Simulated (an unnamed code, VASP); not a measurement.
# Cross-check of Ba2CeHfO6 between VASP and the unnamed code, part 2 of 2

Wanted: the spread between two codes on one cell, functional and k mesh. The cell is taken from a series of runs on this material, whose earlier steps may have relaxed, scaled, displaced or heated it; both programs get it as it stands.

VASP 6.6.1 and the unnamed code.

So far: Set-up; VASP: single point, HSE06.

**3. The unnamed code: single point, HSE06**

Level of this step: the unnamed code beside VASP: Kohn-Sham DFT, plane waves, HSE06 (unnamed code).

The unnamed code runs on its PAW soft_1 files.

The same cell, functional and mesh now go to the unnamed code, which takes its cutoff from its data sets.

The input, input.yaml:

```yaml
crystal:
  lattice:
    - [0.0, 4.33858771, 4.2952018329]
    - [4.33858771, 0.0, 4.2952018329]
    - [4.33858771, 4.33858771, 0.0]
  atoms:
    - { symbol: Ba, position: [0.25, 0.25, 0.25] }
    - { symbol: Ba, position: [0.75, 0.75, 0.75] }
    - { symbol: Ce, position: [0.0, 0.0, 0.0] }
    - { symbol: Hf, position: [0.5, 0.5, 0.5] }
    - { symbol: O, position: [0.7414406954, 0.2585593046, 0.2585593046] }
    - { symbol: O, position: [0.2585593046, 0.7414406954, 0.7414406954] }
    - { symbol: O, position: [0.2585593046, 0.7414406954, 0.2585593046] }
    - { symbol: O, position: [0.7414406954, 0.2585593046, 0.7414406954] }
    - { symbol: O, position: [0.2577699653, 0.2577699653, 0.7422300347] }
    - { symbol: O, position: [0.7422300347, 0.7422300347, 0.2577699653] }
kpoints:
  mp_grid: { grid: [4, 4, 4] }
  band_path:
    path:
      - [0.0, 0.0, 0.0]
      - [0.5, 0.0, 0.5]
      - [0.625, 0.25, 0.625]
      - [0.375, 0.375, 0.75]
      - [0.5, 0.5, 0.5]
      - [0.5, 0.25, 0.75]
    npoints: 1
hamiltonian:
  xc: hse06
  pseudopotentials: { kind: paw, paw: { folder: soft_1 } }
scf:
  occupations: { method: fixed }
  n_extra_bands: 7
output:
  eigenvalues: true
```

Command:

```bash
dft run input.yaml --threads 2 --pin off --max-ram 92160MiB --backend cuda --events-out ev --progress --plain --runs-dir out --devices 1 --max-vram 13GiB
```

Numbers of over 12 decimals in the logs are rounded to 6 here.

The program printed:

```text
scf.n_extra_bands = 7 over 47 filled bands (N_el = 94.0): the run solves 54 bands
GPUs: using 1 of 1 available (devices: 1).
Engine: dft, x86_64-unknown-linux-gnu
Pseudopotentials: kind: paw
Pseudopotential: Ba, paw, valence charge 10, recommended cutoff 420 eV (normal), soft_1/Ba.paw
Pseudopotential: Ce, paw, valence charge 12, recommended cutoff 420 eV (normal), soft_1/Ce.paw
Pseudopotential: Hf, paw, valence charge 26, recommended cutoff 420 eV (normal), soft_1/Hf.paw
Pseudopotential: O, paw, valence charge 6, recommended cutoff 420 eV (normal), soft_1/O.paw
Functional definition: HSE06
  parameter a = 0.25
  parameter omega = 0.11/bohr
  exchange = pbe_x - a*pbe_x_sr(omega) + a*exact_x_sr(omega)
  correlation = pbe_c
davidson cushion auto → on  (no smearing: the cushion is to keep the highest requested band from converging to the state above it; pin scf.eigensolver.cushion to override)
device memory: the entry about to start is reckoned to put 2.7 GiB on a device that reports 59.1 GiB free (of which the cap on the GPU budget leaves the run 13.0 GiB)
GPU FFT provider: cuFFT
GPU libraries: cuBLAS 13.8.2, cuFFT 12.4.0, cuSOLVER 12.3.4
Crystal: 10 atoms, lattice volume = 161.700 Å³
Basis set: ecut = 420 eV, 3135 PW (Γ)
Bands: 54, of which v1, the nominal top of the filled ones, is band 47 counted from 1 (46 counted from 0)
Symmetry: 16 space group operations
Space group: I4/mmm (ITA 139), of the structure as read, at distance tolerance 5.4e-5 Å
k-points: 13 of 64
Non-local potential: Ba, projectors of the file, l = 0: 3, l = 1: 2, l = 2: 2, l = 3: 2
Non-local potential: Ce, projectors of the file, l = 0: 3, l = 1: 2, l = 2: 2, l = 3: 3
Non-local potential: Hf, projectors of the file, l = 0: 3, l = 1: 2, l = 2: 2, l = 3: 3
Non-local potential: O, projectors of the file, l = 0: 2, l = 1: 2, l = 2: 1
PAW form: soft (Blöchl's): semilocal exchange-correlation on the pseudo side does not see the compensation charge
PAW frozen core: Ba, regenerated for the run's functional, and the local potential with it (the file was generated under x = pbe(κ = 0.804, μ = 0.219515), c = pbe(β = 0.066725))
PAW frozen core: Ce, regenerated for the run's functional, and the local potential with it (the file was generated under x = pbe(κ = 0.804, μ = 0.219515), c = pbe(β = 0.066725))
PAW frozen core: Hf, regenerated for the run's functional, and the local potential with it (the file was generated under x = pbe(κ = 0.804, μ = 0.219515), c = pbe(β = 0.066725))
PAW frozen core: O, regenerated for the run's functional, and the local potential with it (the file was generated under x = pbe(κ = 0.804, μ = 0.219515), c = pbe(β = 0.066725))
PAW one-centre angular grid: Ba, 194 points (default); XC on 64 Gauss nodes
PAW one-centre angular grid: Ce, 590 points (default); XC on 64 Gauss nodes
PAW one-centre angular grid: Hf, 590 points (default); XC on 64 Gauss nodes
PAW one-centre angular grid: O, 110 points (default); XC on 96 Gauss nodes
Initial density: superposition of atomic densities (chi_scale 0.1, normalization cell, long waves kept (reshape's long-wave potential 0.00 eV rms))
Initial wavefunctions: pseudopotential atomic-orbital guess
GPU buffer pool allocated for 91125 grid points (all kernels)
GPU transforms: local potential and band sums: pruned to the plane-wave sphere, on 45×45×45
Functional: x = pbe(κ = 0.804, μ = 0.219515), c = pbe(β = 0.066725), warm-up for x = pbe(κ = 0.804, μ = 0.219515) + 0.25 (exact − pbe) at short range (hse, ω = 0.207870 Å⁻¹), c = pbe(β = 0.066725); HSE06 as pw.x's `hse` composes it (authors' and Libxc's form: `xc: wpbeh`)
SCF iter   1: F=—  HF=-37620.124962 eV  |F-HF|=—  |Δ(HF+E_count)|=         —  Δρ=7.44e-2  dr2=8.21e0  ethr=1.00e-1  ⟨swp⟩=3.9  Hψ=2007  notcnv=0
preconditioner: auto → none  [insulator: Δε(μ)=1.487 eV  Ē_g=10.570 eV  n_scr=50 (ndim 8)  ℏωp=26.1 eV  f_vac=0.000]
SCF iter   2: F=—  HF=-37622.249600 eV  |F-HF|=—  |Δ(HF+E_count)|=    2.12e0  Δρ=7.88e-2  dr2=1.26e1  ethr=8.73e-3  ⟨swp⟩=7.6  Hψ=2351  notcnv=0  defer=23
iter 3 solved again at ethr=6.26e-4 eV; its pass at ethr=8.73e-3 eV (dr2=5.89e-1 eV) is discarded
SCF iter   3: F=—  HF=-37619.378403 eV  |F-HF|=—  |Δ(HF+E_count)|=    2.87e0  Δρ=1.78e-2  dr2=5.97e-1  ethr=6.26e-4  ⟨swp⟩=3.2  Hψ=3634  notcnv=0
SCF iter   4: F=—  HF=-37619.465142 eV  |F-HF|=—  |Δ(HF+E_count)|=   8.67e-2  Δρ=1.28e-2  dr2=4.32e-1  ethr=6.26e-4  ⟨swp⟩=4.0  Hψ=1917  notcnv=0
SCF iter   5: F=—  HF=-37619.405286 eV  |F-HF|=—  |Δ(HF+E_count)|=   5.99e-2  Δρ=3.75e-3  dr2=2.24e-2  ethr=4.60e-4  ⟨swp⟩=4.0  Hψ=1724  notcnv=0
SCF iter   6: F=—  HF=-37619.408355 eV  |F-HF|=—  |Δ(HF+E_count)|=   3.07e-3  Δρ=2.07e-3  dr2=3.19e-3  ethr=2.39e-5  ⟨swp⟩=4.1  Hψ=2238  notcnv=0
SCF iter   7: F=—  HF=-37619.410349 eV  |F-HF|=—  |Δ(HF+E_count)|=   1.99e-3  Δρ=1.03e-3  dr2=1.66e-3  ethr=3.39e-6  ⟨swp⟩=3.0  Hψ=1737  notcnv=0
SCF iter   8: F=-37619.410429 eV  HF=-37619.410654 eV  |F-HF|=2.25e-4  |Δ(HF+E_count)|=   3.05e-4  Δρ=3.45e-4  dr2=2.58e-4  ethr=1.77e-6  ⟨swp⟩=4.0  Hψ=1721  notcnv=0  defer=28
SCF 1 stopped early in 8 iterations: F = -37619.410429 eV  dr2 = 2.58e-4
  greatest PAW one-centre occupation: 0.999 electrons in one spin orbital (limit 2), on the Hf atom at site 3 (counted from 0), in its partial waves of l = 0
device memory: the entry about to start is reckoned to put 3.3 GiB (of the 3.4 GiB reckoned in all, the device holds 0.1 GiB already) on a device that reports 59.0 GiB free (of which the cap on the GPU budget leaves the run 13.0 GiB)
GPU FFT provider: cuFFT
GPU libraries: cuBLAS 13.8.2, cuFFT 12.4.0, cuSOLVER 12.3.4
Initial density: handed on by an earlier stage of this run
Initial wavefunctions: those handed on with the density
GPU buffer pool allocated for 91125 grid points (all kernels)
GPU transforms: local potential and band sums: pruned to the plane-wave sphere, on 45×45×45
Functional: x = pbe(κ = 0.804, μ = 0.219515) + 0.25 (exact − pbe) at short range (hse, ω = 0.207870 Å⁻¹), c = pbe(β = 0.066725); HSE06 as pw.x's `hse` composes it (authors' and Libxc's form: `xc: wpbeh`)
Exchange kernel: α = 0.2500, screened, ω = 0.2079 Å⁻¹, Wigner–Seitz truncation, v(0) = 1046.7073 eV·Å³, q-mesh 4×4×4, nearest image of the exchange supercell L = 24.42 Å, pair-density grid 24×24×24, without the augmentation charges, whose exchange is taken in its separable form by FFT convolution over the k-point mesh (sized by the pseudopotential files, 36×36×36 at the most), smooth part of the exact exchange by density-matrix convolution in up to 6.01 GiB of GPU memory as planned if the GPU has room (build and FFT work areas not counted)
Frozen-core exchange: fock
SCF iter   1: F=—  HF=-37632.062415 eV  |F-HF|=—  |Δ(HF+E_count)|=         —  Δρ=2.62e-2  dr2=1.88e0  ethr=2.75e-6  ⟨swp⟩=11.7  Hψ=4245  notcnv=0
preconditioner: auto → none  [insulator: Δε(μ)=6.134 eV  Ē_g=15.603 eV  n_scr=50 (ndim 8)  ℏωp=26.8 eV  f_vac=0.006]
[...]
SCF iter   5: F=—  HF=-37631.607116 eV  |F-HF|=—  |Δ(HF+E_count)|=   3.39e-3  Δρ=8.53e-4  dr2=9.84e-4  ethr=1.02e-6  ⟨swp⟩=4.5  Hψ=2135  notcnv=0
SCF iter   6: F=—  HF=-37631.606890 eV  |F-HF|=—  |Δ(HF+E_count)|=   2.26e-4  Δρ=3.52e-4  dr2=2.62e-4  ethr=1.01e-6  ⟨swp⟩=4.0  Hψ=2099  notcnv=0
SCF iter   7: F=-37631.606846 eV  HF=-37631.606861 eV  |F-HF|=1.43e-5  |Δ(HF+E_count)|=   2.94e-5  Δρ=1.34e-4  dr2=5.36e-5  ethr=2.41e-7  ⟨swp⟩=4.0  Hψ=1824  notcnv=0
SCF 2 stopped early in 7 iterations: F = -37631.606846 eV  dr2 = 5.36e-5
  greatest PAW one-centre occupation: 1.001 electrons in one spin orbital (limit 2), on the Hf atom at site 3 (counted from 0), in its partial waves of l = 0
hybrid outer 1: dexx = +8.423e-2 eV, tail = 1.29e-3 eV
GPU FFT provider: cuFFT
GPU libraries: cuBLAS 13.8.2, cuFFT 12.4.0, cuSOLVER 12.3.4
GPU buffer pool allocated for 91125 grid points (all kernels)
GPU transforms: local potential and band sums: pruned to the plane-wave sphere, on 45×45×45
Exchange kernel: α = 0.2500, screened, ω = 0.2079 Å⁻¹, Wigner–Seitz truncation, v(0) = 1046.7073 eV·Å³, q-mesh 4×4×4, nearest image of the exchange supercell L = 24.42 Å, pair-density grid 24×24×24, without the augmentation charges, whose exchange is taken in its separable form by FFT convolution over the k-point mesh (sized by the pseudopotential files, 36×36×36 at the most), smooth part of the exact exchange by density-matrix convolution in up to 6.01 GiB of GPU memory as planned if the GPU has room (build and FFT work areas not counted)
Frozen-core exchange: fock
SCF iter   1: F=—  HF=-37631.605141 eV  |F-HF|=—  |Δ(HF+E_count)|=         —  Δρ=1.54e-4  dr2=3.30e-5  ethr=6.85e-6  ⟨swp⟩=2.0  Hψ=1547  notcnv=0
preconditioner: auto → none  [insulator: Δε(μ)=4.284 eV  Ē_g=12.920 eV  n_scr=50 (ndim 8)  ℏωp=26.1 eV  f_vac=0.008]
SCF iter   2: F=—  HF=-37631.605144 eV  |F-HF|=—  |Δ(HF+E_count)|=   3.36e-6  Δρ=5.52e-5  dr2=5.15e-6  ethr=3.34e-8  ⟨swp⟩=4.8  Hψ=2414  notcnv=0
SCF iter   3: F=—  HF=-37631.605144 eV  |F-HF|=—  |Δ(HF+E_count)|=   5.62e-7  Δρ=2.27e-5  dr2=1.87e-6  ethr=3.77e-9  ⟨swp⟩=4.0  Hψ=1957  notcnv=0
SCF iter   4: F=—  HF=-37631.605153 eV  |F-HF|=—  |Δ(HF+E_count)|=   9.71e-6  Δρ=2.21e-5  dr2=8.82e-7  ethr=5.29e-10  ⟨swp⟩=5.8  Hψ=2685  notcnv=0
SCF iter   5: F=—  HF=-37631.605153 eV  |F-HF|=—  |Δ(HF+E_count)|=   1.81e-7  Δρ=8.58e-6  dr2=1.73e-7  ethr=5.29e-10  ⟨swp⟩=4.0  Hψ=2034  notcnv=0
iter 6 solved again at ethr=7.78e-12 eV; its pass at ethr=1.28e-10 eV (dr2=7.31e-9 eV) is discarded
SCF iter   6: F=-37631.605153 eV  HF=-37631.605153 eV  |F-HF|=5.28e-9  |Δ(HF+E_count)|=   3.30e-8  Δρ=2.52e-6  dr2=3.48e-8  ethr=7.78e-12  ⟨swp⟩=3.1  Hψ=3507  notcnv=0
SCF 3 converged in 6 iterations: F = -37631.605153 eV  dr2 = 3.48e-8
  greatest PAW one-centre occupation: 1.002 electrons in one spin orbital (limit 2), on the Hf atom at site 3 (counted from 0), in its partial waves of l = 0
hybrid outer 2: dexx = +9.881e-6 eV, tail = 2.75e-7 eV, Δε = 1.17e-2 eV (about 3.73e-4 eV left of the loop's levels)
device memory: the entry about to start is reckoned to put 1.4 GiB on a device that reports 59.5 GiB free (of which the cap on the GPU budget leaves the run 13.0 GiB)
NSCF: frozen V_eff on 6 k-points
hybrid SCF converged: 2 outer / 13 inner (+8 warm-up), last move |dexx| = 9.88e-6 eV, tail = 2.75e-7 eV
Stability not checked: this state was not tested for a lower state beside it, because the functional holds exact exchange (a hybrid, or Hartree-Fock), whose exchange loop this test does not read (fock_operator; see scf.lower_state_search)
Free energy (F): -37631.605152 eV
Frozen-core exchange: fock
Harris-Foulkes:  -37631.605152 eV  (|F-HF|=5.28e-9)
Internal energy: -37631.605152 eV  (E = F + TS)
E sigma→0 (E₀):  -37631.605152 eV
Fermi energy:    8.616111 eV
--- Per-component energies (eV) ---
  E_band       = -341.930941
  E_kinetic    = 1983.177260
  E_local      = -11846.356230  (includes V_loc(G=0)·N_el)
  E_nonlocal   = 627.797245
  E_hartree    = 5395.365480
  E_xc         = -997.577295
  E_vxc        = -989.337303  (∫ρ·V_xc dr)
  E_exx        = -294.703363  (= α·E_x^exact, valence–valence)
  E_paw        = -24589.456573  (= ΣΔE_a)
  E_vpaw       = -318.542143  (= ΣTr[D̂ρ^β])
  E_aug_tail   = 0.004513  (compensation charges beyond the density's cutoff)
  E_ewald      = -7910.410072
  E_core_change = 0.553883  (= ΣΔE_core)
  E_smearing   = -0.000000  (= −TS)
  E_closure    = -0.000000  (closes the sum)
  Σ components = -37631.605152   (vs F -37631.605152, Δ=0.00e0)
--- Band table (eV; the first three rows and the last of 13) ---
  k-point 0: bands = [... 43 lower, 8.1982, 8.6123, 8.6123, 8.6161, 12.9080, 13.1358, 13.1450, 13.1450, ... 3 higher]
  k-point 1: bands = [... 43 lower, 7.8439, 8.3792, 8.3911, 8.4376, 12.9051, 13.0433, 13.0445, 13.1649, ... 3 higher]
  k-point 2: bands = [... 43 lower, 7.9888, 8.0157, 8.0360, 8.0617, 12.9006, 12.9853, 12.9893, 13.1674, ... 3 higher]
  k-point 12: bands = [... 43 lower, 8.3805, 8.3805, 8.4216, 8.5668, 12.9002, 13.1153, 13.1153, 13.1404, ... 3 higher]
```

Wall time 60 s (1 × NVIDIA H100 80GB HBM3 (shared by up to 6 runs) with 2 threads of AMD EPYC 7R13 (Zen 3), shared host); peak memory 1.6 GiB.

The column dr2 measures how far the density is from self-consistency, as an energy; F and HF (Harris–Foulkes) agree once it is small.

**4. Differences**

Known differences besides the potentials themselves: exact exchange at q = 0 is treated differently, which shows on coarse meshes; VASP keeps PBE cores, the unnamed code makes them for the functional; fixed occupations in the unnamed code, narrow Gaussian smearing in VASP; the data sets hold 94 valence electrons in the unnamed code (on its PAW soft_1 files) and 78 in VASP; the cutoff is 420 eV in the unnamed code and 520 eV in VASP; VASP takes a coarser grid for exact exchange (PRECFOCK = Fast). Total energies have different zeros and are not compared.

Both answers:

```tsv
quantity	unnamed code	VASP	difference
gap on the k mesh (eV)	4.284	4.206	+0.078
```

A gap on the mesh is an upper bound, since the band edges may lie between its points; neither run holds spin-orbit coupling, which can move the band edges of a compound of Hf.

**5. What came out**

| Quantity | Value |
| --- | --- |
| difference in gap on the k mesh (single point, HSE06) | 0.078 eV |

The difference in gap on the k mesh is 0.078 eV (single point, HSE06), at about the 0.08 eV picked in this series as the mark of a large difference. The data sets hold unlike numbers of valence electrons (94 in the unnamed code and 78 in VASP), so part of the differences may come from the potentials. How closely two codes agree says nothing of how well the functional describes the real material.

[Lines on the potential files, build, host, timing and source positions are cut from VASP's logs without a mark.]

[Logs are printed without paths, hosts, clocks, repeated set-up lines and the standing remarks that a program may print on its own settings, such as how far it seeks lower states.]

[Hosts, paths, dates, database ids (printed as entryN), source tags and the programs' standing remarks are cut or masked in the printed files.]

[VASP runs that did not converge can be left out without a line of their own.]
